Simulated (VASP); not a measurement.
# InTeF: energy above the lowest point against volume scale, fitted and tested on a withheld row

System: InTeF, 2 Te, 2 In and 2 F in the cell, space group P4/nmm. It takes the structure of a Materials Project entry for YSF (space group 129 there), with some of its atoms replaced by other elements, volume scaled by an estimate. From the study “InTeF: structure and properties in VASP”.

Method: r2SCAN; plane waves and PAW (Te, In_d, F); invented cell (VASP 6.6.1). Settings shared by all rows: PAW datasets (Te, In_d, F), PAW release PBE 64, 7×7×3 k-mesh, ENCUT 520 eV, ISMEAR 0, SIGMA 0.05 eV. Spin-orbit coupling is left out, and with elements this heavy it would split and shift bands near the Fermi level. The k-sampling is coarse for a metal, so the Fermi level, pressures and the shape of the cell carry errors. Modes at Γ alone can't show that the crystal is stable at other wave vectors. All values are for a static lattice at zero temperature.

Results; the value marked ? is withheld:

```csv
volume scale,energy above the lowest point (meV/atom)
0.94,20.57
0.96,9.02
0.98,2.35
1,0.00
1.02,1.51
1.04,?
1.06,14.40
```

What energy above the lowest point should the row at volume scale = 1.04 hold? Fit a suitable law to the other rows.

**Law.** Energy against volume follows the Birch–Murnaghan form, which is a polynomial in the Eulerian strain: third order, a cubic in t = (V/1)^(−2/3) − 1. In symbols, E = c0 + c1 t + c2 t² + c3 t³, with energy above the lowest point in meV/atom.

**Fit.** Least squares on 6 rows gives c0 = 0.0034079, c1 = 25.7781, c2 = 10779.3 and c3 = 4870.23.

```csv
volume scale,t,computed,fit,computed − fit
0.94,0.042113,20.57,20.570,0.000
0.96,0.027588,9.02,9.021,-0.001
0.98,0.01356,2.35,2.347,0.003
1,0,0.00,0.003,-0.003
1.02,-0.013115,1.51,1.508,0.002
1.06,-0.038101,14.40,14.400,0.000
```

The slope vanishes at t = -0.001197, so the minimum lies at V = 1 × (1 + t)^(−3/2) = 1.002.

Shape and fractional positions are held, so this modulus can lie above that of a cell free to relax.

**Prediction.** At volume scale = 1.04, t = -0.025808, so the law predicts 6.434 meV/atom. The computed value is 6.44 meV/atom, within one unit of its last digit of the prediction. The row lies between fitted rows, so this is an interpolation. The miss is of the size of the rounding of the printed values.

Measured cost of this study's runs, whether or not they are used above (VASP, SCF, r2SCAN, InTeF, 6 atoms, k-mesh 7×7×3, cutoff 520 eV): 7 runs, 66 to 82 s each, on 2 MPI ranks of Intel Xeon 6975P-C (Granite Rapids), shared host.

[Lines on the potential files, build, host, timing and source positions are cut from VASP's logs without a mark.]

[Logs are printed without paths, hosts, clocks, repeated set-up lines and the standing remarks that a program may print on its own settings, such as how far it seeks lower states.]

[Hosts, paths, dates, database ids (printed as entryN), source tags and the programs' standing remarks are cut or masked in the printed files.]

[A measured line is paired with the nearest computed mode of its activity, which favours agreement.]

[In band tables of VASP the shares of atoms and orbitals are scaled to a sum of 1 inside the atoms' spheres.]
